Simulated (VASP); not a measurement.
# SmCu (Pm-3m) in VASP: notebook, part 17 of 19

VASP 6.6.1. The steps go on from the part before.

## (205) Equation of state, PBE, collinear spin, ferromagnetic start, 22.49 Å³/atom

File INCAR:

```
ADDGRID  = F            
ALGO     = Normal         # electronic algorithm
EDIFF    = 1E-6           # SCF threshold, eV
ENCUT    = 460            # plane-wave cutoff, eV
GGA      = PE             # functional
ISIF     = 2              # what is computed and relaxed
ISMEAR   = 1              # smearing method
ISPIN    = 2              # spin polarisation
LASPH    = T              # aspherical terms in the spheres
LCHARG   = F              # write CHGCAR
LMAXMIX  = 6              # l up to which the mixer works
LORBIT   = 11             # projections on sites
LREAL    = F              # projectors in reciprocal space
LWAVE    = F              # write WAVECAR
MAGMOM   = 5 0.6          # initial moments
NELM     = 100            # most SCF steps
PREC     = Accurate       # precision mode
SIGMA    = 0.02           # smearing width, eV
```

File KPOINTS:

```
k-points
0
Gamma
  16 16 16
```

File POSCAR:

```
SmCu
1.0
    3.5564447913      0.0000000000      0.0000000000
    0.0000000000      3.5564447913      0.0000000000
    0.0000000000      0.0000000000      3.5564447913
Sm Cu
1 1
Direct
    0.5000000000      0.5000000000      0.5000000000
    0.0000000000      0.0000000000      0.0000000000
```

On the command line:

```
$ cat potpaw_PBE.64/Sm_3/POTCAR potpaw_PBE.64/Cu_pv/POTCAR > POTCAR
$ mpirun -np 1 vasp_std > vasp.out
```

Wall time 2 min (1 thread of Intel Xeon 6975P-C (Granite Rapids), shared host); peak memory 0.33 GiB.

The run converged, but some of its settings lie outside the range that counts as converged, so its numbers aren't taken as properties of the crystal.

Results:

| Item | Value |
| --- | --- |
| Free energy | -8.7729 eV |
| Pressure | -0.5 GPa |
| Band gap on the k mesh | none (metal or under the smearing width) |
| Net moment | 0.00 μB per cell |
| Valence electrons inside the program's atomic spheres | Sm 9.02; Cu 15.32 |

Caveat: the cutoff is under 1.25 times the usual one of these potentials, so pressure, stress and relaxed cells hold a basis-set (Pulay) error; the magnetic or orbital state may not be the lowest; spin-orbit coupling is left out, which moves the levels of the heavy elements; the 4f electrons are frozen in the core as for a trivalent ion, so they carry no moment and show no levels.

## (206) Equation of state, PBE, collinear spin, ferromagnetic start, 21.18 Å³/atom

Changes to INCAR since step 205:

```diff
@@ -6,3 +6,3 @@
 ISIF     = 2              # what is computed and relaxed
-ISMEAR   = 1              # smearing method
+ISMEAR   = -5             # smearing method
 ISPIN    = 2              # spin polarisation
@@ -17,2 +17,2 @@
 PREC     = Accurate       # precision mode
-SIGMA    = 0.02           # smearing width, eV
+SIGMA    = 0.15           # smearing width, eV
```

KPOINTS is that of step 205.

File POSCAR:

```
SmCu
1.0
    3.4860015387      0.0000000000      0.0000000000
    0.0000000000      3.4860015387      0.0000000000
    0.0000000000      0.0000000000      3.4860015387
Sm Cu
1 1
Direct
    0.5000000000      0.5000000000      0.5000000000
    0.0000000000      0.0000000000      0.0000000000
```

On the command line:

```
$ cat potpaw_PBE.64/Sm_3/POTCAR potpaw_PBE.64/Cu_pv/POTCAR > POTCAR
$ mpirun -np 1 vasp_std > vasp.out
```

It took 64 s on 1 thread of Intel Xeon 6975P-C (Granite Rapids), shared host; peak memory 0.31 GiB.

The run converged, but some of its settings lie outside the range that counts as converged, so its numbers aren't taken as properties of the crystal.

What came out:

- Free energy: -8.7462 eV
- Pressure: 3.8 GPa
- Band gap on the k mesh: none (metal or under the smearing width)
- Net moment: 0.00 μB per cell
- Valence electrons inside the program's atomic spheres: Sm 9.10; Cu 15.34

Caveat: the cutoff is under 1.25 times the usual one of these potentials, so pressure, stress and relaxed cells hold a basis-set (Pulay) error; the magnetic or orbital state may not be the lowest; spin-orbit coupling is left out, which moves the levels of the heavy elements; the 4f electrons are frozen in the core as for a trivalent ion, so they carry no moment and show no levels; tetrahedron occupations give inexact forces and stress in metals.

## (207) Equation of state, PBE, collinear spin, ferromagnetic start, 22.49 Å³/atom

INCAR is that of step 206.

KPOINTS is that of step 206.

File POSCAR:

```
SmCu
1.0
    3.5564447913      0.0000000000      0.0000000000
    0.0000000000      3.5564447913      0.0000000000
    0.0000000000      0.0000000000      3.5564447913
Sm Cu
1 1
Direct
    0.5000000000      0.5000000000      0.5000000000
    0.0000000000      0.0000000000      0.0000000000
```

Potentials or basis: VASP PAW PBE potentials, release 64 (Sm_3, Cu_pv), 4f in core.

On the command line:

```
$ cat potpaw_PBE.64/Sm_3/POTCAR potpaw_PBE.64/Cu_pv/POTCAR > POTCAR
$ mpirun -np 1 vasp_std > vasp.out
```

Run time: 2.1 min. Hardware: 1 thread of Intel Xeon 6975P-C (Granite Rapids), shared host; peak memory 0.34 GiB.

These settings aren't checked as converged: the numbers below hold their error.

What came out:

```
Free energy                                           : -8.7729 eV
Pressure                                              : -0.5 GPa
Band gap on the k mesh                                : none (metal or under the smearing width)
Net moment                                            : 0.00 μB per cell
Valence electrons inside the program's atomic spheres : Sm 9.03; Cu 15.32
```

Caveat: the cutoff is under 1.25 times the usual one of these potentials, so pressure, stress and relaxed cells hold a basis-set (Pulay) error; the magnetic or orbital state may not be the lowest; spin-orbit coupling is left out, which moves the levels of the heavy elements; the 4f electrons are frozen in the core as for a trivalent ion, so they carry no moment and show no levels; tetrahedron occupations give inexact forces and stress in metals.

## (208) Equation of state, PBE, collinear spin, ferromagnetic start, 21.18 Å³/atom

Changes to INCAR since step 207:

```diff
@@ -6,3 +6,3 @@
 ISIF     = 2              # what is computed and relaxed
-ISMEAR   = -5             # smearing method
+ISMEAR   = 0              # smearing method
 ISPIN    = 2              # spin polarisation
```

KPOINTS is that of step 207.

File POSCAR:

```
SmCu
1.0
    3.4860015387      0.0000000000      0.0000000000
    0.0000000000      3.4860015387      0.0000000000
    0.0000000000      0.0000000000      3.4860015387
Sm Cu
1 1
Direct
    0.5000000000      0.5000000000      0.5000000000
    0.0000000000      0.0000000000      0.0000000000
```

On the command line:

```
$ cat potpaw_PBE.64/Sm_3/POTCAR potpaw_PBE.64/Cu_pv/POTCAR > POTCAR
$ mpirun -np 1 vasp_std > vasp.out
```

Wall time 61 s (1 thread of Intel Xeon 6975P-C (Granite Rapids), shared host); peak memory 0.29 GiB.

The run converged, but some of its settings lie outside the range that counts as converged, so its numbers aren't taken as properties of the crystal.

Results:

```
Free energy                                           : -8.7535 eV
Pressure                                              : 3.8 GPa
Band gap on the k mesh                                : none (metal or under the smearing width)
Net moment                                            : 0.00 μB per cell
Valence electrons inside the program's atomic spheres : Sm 9.10; Cu 15.34
```

Caveat: the cutoff is under 1.25 times the usual one of these potentials, so pressure, stress and relaxed cells hold a basis-set (Pulay) error; the magnetic or orbital state may not be the lowest; spin-orbit coupling is left out, which moves the levels of the heavy elements; the 4f electrons are frozen in the core as for a trivalent ion, so they carry no moment and show no levels.

## (209) Equation of state, PBE, collinear spin, ferromagnetic start, 22.49 Å³/atom

INCAR is that of step 208.

KPOINTS is that of step 208.

File POSCAR:

```
SmCu
1.0
    3.5564447913      0.0000000000      0.0000000000
    0.0000000000      3.5564447913      0.0000000000
    0.0000000000      0.0000000000      3.5564447913
Sm Cu
1 1
Direct
    0.5000000000      0.5000000000      0.5000000000
    0.0000000000      0.0000000000      0.0000000000
```

On the command line:

```
$ cat potpaw_PBE.64/Sm_3/POTCAR potpaw_PBE.64/Cu_pv/POTCAR > POTCAR
$ mpirun -np 1 vasp_std > vasp.out
```

Run time: 2.1 min. Hardware: 1 thread of Intel Xeon 6975P-C (Granite Rapids), shared host; peak memory 0.33 GiB.

The run converged, but some of its settings lie outside the range that counts as converged, so its numbers aren't taken as properties of the crystal.

What came out:

- Free energy: -8.7800 eV
- Pressure: -0.5 GPa
- Band gap on the k mesh: none (metal or under the smearing width)
- Net moment: 0.00 μB per cell
- Valence electrons inside the program's atomic spheres: Sm 9.03; Cu 15.32

Caveat: the cutoff is under 1.25 times the usual one of these potentials, so pressure, stress and relaxed cells hold a basis-set (Pulay) error; the magnetic or orbital state may not be the lowest; spin-orbit coupling is left out, which moves the levels of the heavy elements; the 4f electrons are frozen in the core as for a trivalent ion, so they carry no moment and show no levels.

## (210) Equation of state, PBE, collinear spin, ferromagnetic start, 21.18 Å³/atom

Changes to INCAR since step 209:

```diff
@@ -6,3 +6,3 @@
 ISIF     = 2              # what is computed and relaxed
-ISMEAR   = 0              # smearing method
+ISMEAR   = -1             # smearing method
 ISPIN    = 2              # spin polarisation
```

KPOINTS is that of step 209.

File POSCAR:

```
SmCu
1.0
    3.4860015387      0.0000000000      0.0000000000
    0.0000000000      3.4860015387      0.0000000000
    0.0000000000      0.0000000000      3.4860015387
Sm Cu
1 1
Direct
    0.5000000000      0.5000000000      0.5000000000
    0.0000000000      0.0000000000      0.0000000000
```

Potentials or basis: VASP PAW PBE potentials, release 64 (Sm_3, Cu_pv), 4f in core.

On the command line:

```
$ cat potpaw_PBE.64/Sm_3/POTCAR potpaw_PBE.64/Cu_pv/POTCAR > POTCAR
$ mpirun -np 1 vasp_std > vasp.out
```

Wall time 56 s (1 thread of Intel Xeon 6975P-C (Granite Rapids), shared host); peak memory 0.3 GiB.

These settings aren't checked as converged: the numbers below hold their error.

What came out:

* Free energy: -8.8030 eV
* Pressure: 3.7 GPa
* Band gap on the k mesh: none (metal or under the smearing width)
* Net moment: 0.00 μB per cell
* Valence electrons inside the program's atomic spheres: Sm 9.11; Cu 15.34

Caveat: the cutoff is under 1.25 times the usual one of these potentials, so pressure, stress and relaxed cells hold a basis-set (Pulay) error; the magnetic or orbital state may not be the lowest; spin-orbit coupling is left out, which moves the levels of the heavy elements; the 4f electrons are frozen in the core as for a trivalent ion, so they carry no moment and show no levels.

## (211) Equation of state, PBE, collinear spin, ferromagnetic start, 22.49 Å³/atom

INCAR is that of step 210.

KPOINTS is that of step 210.

File POSCAR:

```
SmCu
1.0
    3.5564447913      0.0000000000      0.0000000000
    0.0000000000      3.5564447913      0.0000000000
    0.0000000000      0.0000000000      3.5564447913
Sm Cu
1 1
Direct
    0.5000000000      0.5000000000      0.5000000000
    0.0000000000      0.0000000000      0.0000000000
```

On the command line:

```
$ cat potpaw_PBE.64/Sm_3/POTCAR potpaw_PBE.64/Cu_pv/POTCAR > POTCAR
$ mpirun -np 1 vasp_std > vasp.out
```

It took 1.9 min on 1 thread of Intel Xeon 6975P-C (Granite Rapids), shared host; peak memory 0.32 GiB.

These settings aren't checked as converged: the numbers below hold their error.

Results:

| Property | Result |
| --- | --- |
| Free energy | -8.8299 eV |
| Pressure | -0.5 GPa |
| Band gap on the k mesh | none (metal or under the smearing width) |
| Net moment | 0.00 μB per cell |
| Valence electrons inside the program's atomic spheres | Sm 9.04; Cu 15.32 |

Caveat: the cutoff is under 1.25 times the usual one of these potentials, so pressure, stress and relaxed cells hold a basis-set (Pulay) error; the magnetic or orbital state may not be the lowest; spin-orbit coupling is left out, which moves the levels of the heavy elements; the 4f electrons are frozen in the core as for a trivalent ion, so they carry no moment and show no levels.

## (212) Equation of state, PBE, collinear spin, ferromagnetic start, 21.18 Å³/atom

Changes to INCAR since step 211:

```diff
@@ -3,6 +3,6 @@
 EDIFF    = 1E-6           # SCF threshold, eV
-ENCUT    = 460            # plane-wave cutoff, eV
+ENCUT    = 520            # plane-wave cutoff, eV
 GGA      = PE             # functional
 ISIF     = 2              # what is computed and relaxed
-ISMEAR   = -1             # smearing method
+ISMEAR   = 1              # smearing method
 ISPIN    = 2              # spin polarisation
```

KPOINTS is that of step 211.

File POSCAR:

```
SmCu
1.0
    3.4860015387      0.0000000000      0.0000000000
    0.0000000000      3.4860015387      0.0000000000
    0.0000000000      0.0000000000      3.4860015387
Sm Cu
1 1
Direct
    0.5000000000      0.5000000000      0.5000000000
    0.0000000000      0.0000000000      0.0000000000
```

On the command line:

```
$ cat potpaw_PBE.64/Sm_3/POTCAR potpaw_PBE.64/Cu_pv/POTCAR > POTCAR
$ mpirun -np 1 vasp_std > vasp.out
```

Wall time 2.1 min (1 thread of Intel Xeon 6975P-C (Granite Rapids), shared host); peak memory 0.35 GiB.

The run converged, but some of its settings lie outside the range that counts as converged, so its numbers aren't taken as properties of the crystal.

What came out:

```yaml
Free_energy: -8.7381 eV
Pressure: 3.4 GPa
Band_gap_on_the_k_mesh: none (metal or under the smearing width)
Net_moment: 0.00 μB per cell
Valence_electrons_inside_the_program's_atomic_spheres: Sm 9.10; Cu 15.35
```

Caveat: the magnetic or orbital state may not be the lowest; spin-orbit coupling is left out, which moves the levels of the heavy elements; the 4f electrons are frozen in the core as for a trivalent ion, so they carry no moment and show no levels.

## (213) Equation of state, PBE, collinear spin, ferromagnetic start, 22.49 Å³/atom

INCAR is that of step 212.

KPOINTS is that of step 212.

File POSCAR:

```
SmCu
1.0
    3.5564447913      0.0000000000      0.0000000000
    0.0000000000      3.5564447913      0.0000000000
    0.0000000000      0.0000000000      3.5564447913
Sm Cu
1 1
Direct
    0.5000000000      0.5000000000      0.5000000000
    0.0000000000      0.0000000000      0.0000000000
```

Potentials or basis: VASP PAW PBE potentials, release 64 (Sm_3, Cu_pv), 4f in core.

On the command line:

```
$ cat potpaw_PBE.64/Sm_3/POTCAR potpaw_PBE.64/Cu_pv/POTCAR > POTCAR
$ mpirun -np 1 vasp_std > vasp.out
```

Wall time 2.1 min (1 thread of Intel Xeon 6975P-C (Granite Rapids), shared host); peak memory 0.36 GiB.

These settings aren't checked as converged: the numbers below hold their error.

What came out:

| Item | Value |
| --- | --- |
| Free energy | -8.7652 eV |
| Pressure | -0.8 GPa |
| Band gap on the k mesh | none (metal or under the smearing width) |
| Net moment | 0.00 μB per cell |
| Valence electrons inside the program's atomic spheres | Sm 9.02; Cu 15.33 |

Caveat: the magnetic or orbital state may not be the lowest; spin-orbit coupling is left out, which moves the levels of the heavy elements; the 4f electrons are frozen in the core as for a trivalent ion, so they carry no moment and show no levels.

## (214) Equation of state, PBE, collinear spin, ferromagnetic start, 21.18 Å³/atom

Changes to INCAR since step 213:

```diff
@@ -16,3 +16,3 @@
 NELM     = 100            # most SCF steps
-PREC     = Accurate       # precision mode
+PREC     = Low            # precision mode
 SIGMA    = 0.15           # smearing width, eV
```

KPOINTS is that of step 213.

File POSCAR:

```
SmCu
1.0
    3.4860015387      0.0000000000      0.0000000000
    0.0000000000      3.4860015387      0.0000000000
    0.0000000000      0.0000000000      3.4860015387
Sm Cu
1 1
Direct
    0.5000000000      0.5000000000      0.5000000000
    0.0000000000      0.0000000000      0.0000000000
```

On the command line:

```
$ cat potpaw_PBE.64/Sm_3/POTCAR potpaw_PBE.64/Cu_pv/POTCAR > POTCAR
$ mpirun -np 1 vasp_std > vasp.out
```

Run time: 62 s. Hardware: 1 thread of Intel Xeon 6975P-C (Granite Rapids), shared host; peak memory 0.3 GiB.

These settings aren't checked as converged: the numbers below hold their error.

Results:

```
Free energy                                           : -8.7407 eV
Pressure                                              : 3.3 GPa
Band gap on the k mesh                                : none (metal or under the smearing width)
Net moment                                            : 0.00 μB per cell
Valence electrons inside the program's atomic spheres : Sm 9.10; Cu 15.35
```

Caveat: the magnetic or orbital state may not be the lowest; spin-orbit coupling is left out, which moves the levels of the heavy elements; the 4f electrons are frozen in the core as for a trivalent ion, so they carry no moment and show no levels.

## (215) Equation of state, PBE, collinear spin, ferromagnetic start, 22.49 Å³/atom

INCAR is that of step 214.

KPOINTS is that of step 214.

File POSCAR:

```
SmCu
1.0
    3.5564447913      0.0000000000      0.0000000000
    0.0000000000      3.5564447913      0.0000000000
    0.0000000000      0.0000000000      3.5564447913
Sm Cu
1 1
Direct
    0.5000000000      0.5000000000      0.5000000000
    0.0000000000      0.0000000000      0.0000000000
```

On the command line:

```
$ cat potpaw_PBE.64/Sm_3/POTCAR potpaw_PBE.64/Cu_pv/POTCAR > POTCAR
$ mpirun -np 1 vasp_std > vasp.out
```

Run time: 64 s. Hardware: 1 thread of Intel Xeon 6975P-C (Granite Rapids), shared host; peak memory 0.31 GiB.

The run converged, but some of its settings lie outside the range that counts as converged, so its numbers aren't taken as properties of the crystal.

Results:

```yaml
Free_energy: -8.7689 eV
Pressure: -0.5 GPa
Band_gap_on_the_k_mesh: none (metal or under the smearing width)
Net_moment: 0.00 μB per cell
Valence_electrons_inside_the_program's_atomic_spheres: Sm 9.02; Cu 15.33
```

Caveat: the magnetic or orbital state may not be the lowest; spin-orbit coupling is left out, which moves the levels of the heavy elements; the 4f electrons are frozen in the core as for a trivalent ion, so they carry no moment and show no levels.

## (216) Equation of state, PBE, collinear spin, ferromagnetic start, 21.18 Å³/atom

Changes to INCAR since step 215:

```diff
@@ -16,3 +16,3 @@
 NELM     = 100            # most SCF steps
-PREC     = Low            # precision mode
+PREC     = Normal         # precision mode
 SIGMA    = 0.15           # smearing width, eV
```

KPOINTS is that of step 215.

File POSCAR:

```
SmCu
1.0
    3.4860015387      0.0000000000      0.0000000000
    0.0000000000      3.4860015387      0.0000000000
    0.0000000000      0.0000000000      3.4860015387
Sm Cu
1 1
Direct
    0.5000000000      0.5000000000      0.5000000000
    0.0000000000      0.0000000000      0.0000000000
```

Potentials or basis: VASP PAW PBE potentials, release 64 (Sm_3, Cu_pv), 4f in core.

On the command line:

```
$ cat potpaw_PBE.64/Sm_3/POTCAR potpaw_PBE.64/Cu_pv/POTCAR > POTCAR
$ mpirun -np 1 vasp_std > vasp.out
```

Wall time 64 s (1 thread of Intel Xeon 6975P-C (Granite Rapids), shared host); peak memory 0.31 GiB.

These settings aren't checked as converged: the numbers below hold their error.

Results:

```yaml
Free_energy: -8.7387 eV
Pressure: 3.5 GPa
Band_gap_on_the_k_mesh: none (metal or under the smearing width)
Net_moment: 0.00 μB per cell
Valence_electrons_inside_the_program's_atomic_spheres: Sm 9.10; Cu 15.35
```

Caveat: the magnetic or orbital state may not be the lowest; spin-orbit coupling is left out, which moves the levels of the heavy elements; the 4f electrons are frozen in the core as for a trivalent ion, so they carry no moment and show no levels.

## (217) Equation of state, PBE, collinear spin, ferromagnetic start, 22.49 Å³/atom

INCAR is that of step 216.

KPOINTS is that of step 216.

File POSCAR:

```
SmCu
1.0
    3.5564447913      0.0000000000      0.0000000000
    0.0000000000      3.5564447913      0.0000000000
    0.0000000000      0.0000000000      3.5564447913
Sm Cu
1 1
Direct
    0.5000000000      0.5000000000      0.5000000000
    0.0000000000      0.0000000000      0.0000000000
```

On the command line:

```
$ cat potpaw_PBE.64/Sm_3/POTCAR potpaw_PBE.64/Cu_pv/POTCAR > POTCAR
$ mpirun -np 1 vasp_std > vasp.out
```

Run time: 64 s. Hardware: 1 thread of Intel Xeon 6975P-C (Granite Rapids), shared host; peak memory 0.32 GiB.

The run converged, but some of its settings lie outside the range that counts as converged, so its numbers aren't taken as properties of the crystal.

Results:

* Free energy: -8.7667 eV
* Pressure: -0.8 GPa
* Band gap on the k mesh: none (metal or under the smearing width)
* Net moment: 0.00 μB per cell
* Valence electrons inside the program's atomic spheres: Sm 9.02; Cu 15.33

Caveat: the magnetic or orbital state may not be the lowest; spin-orbit coupling is left out, which moves the levels of the heavy elements; the 4f electrons are frozen in the core as for a trivalent ion, so they carry no moment and show no levels.

(Continued in part 18 of 19.)
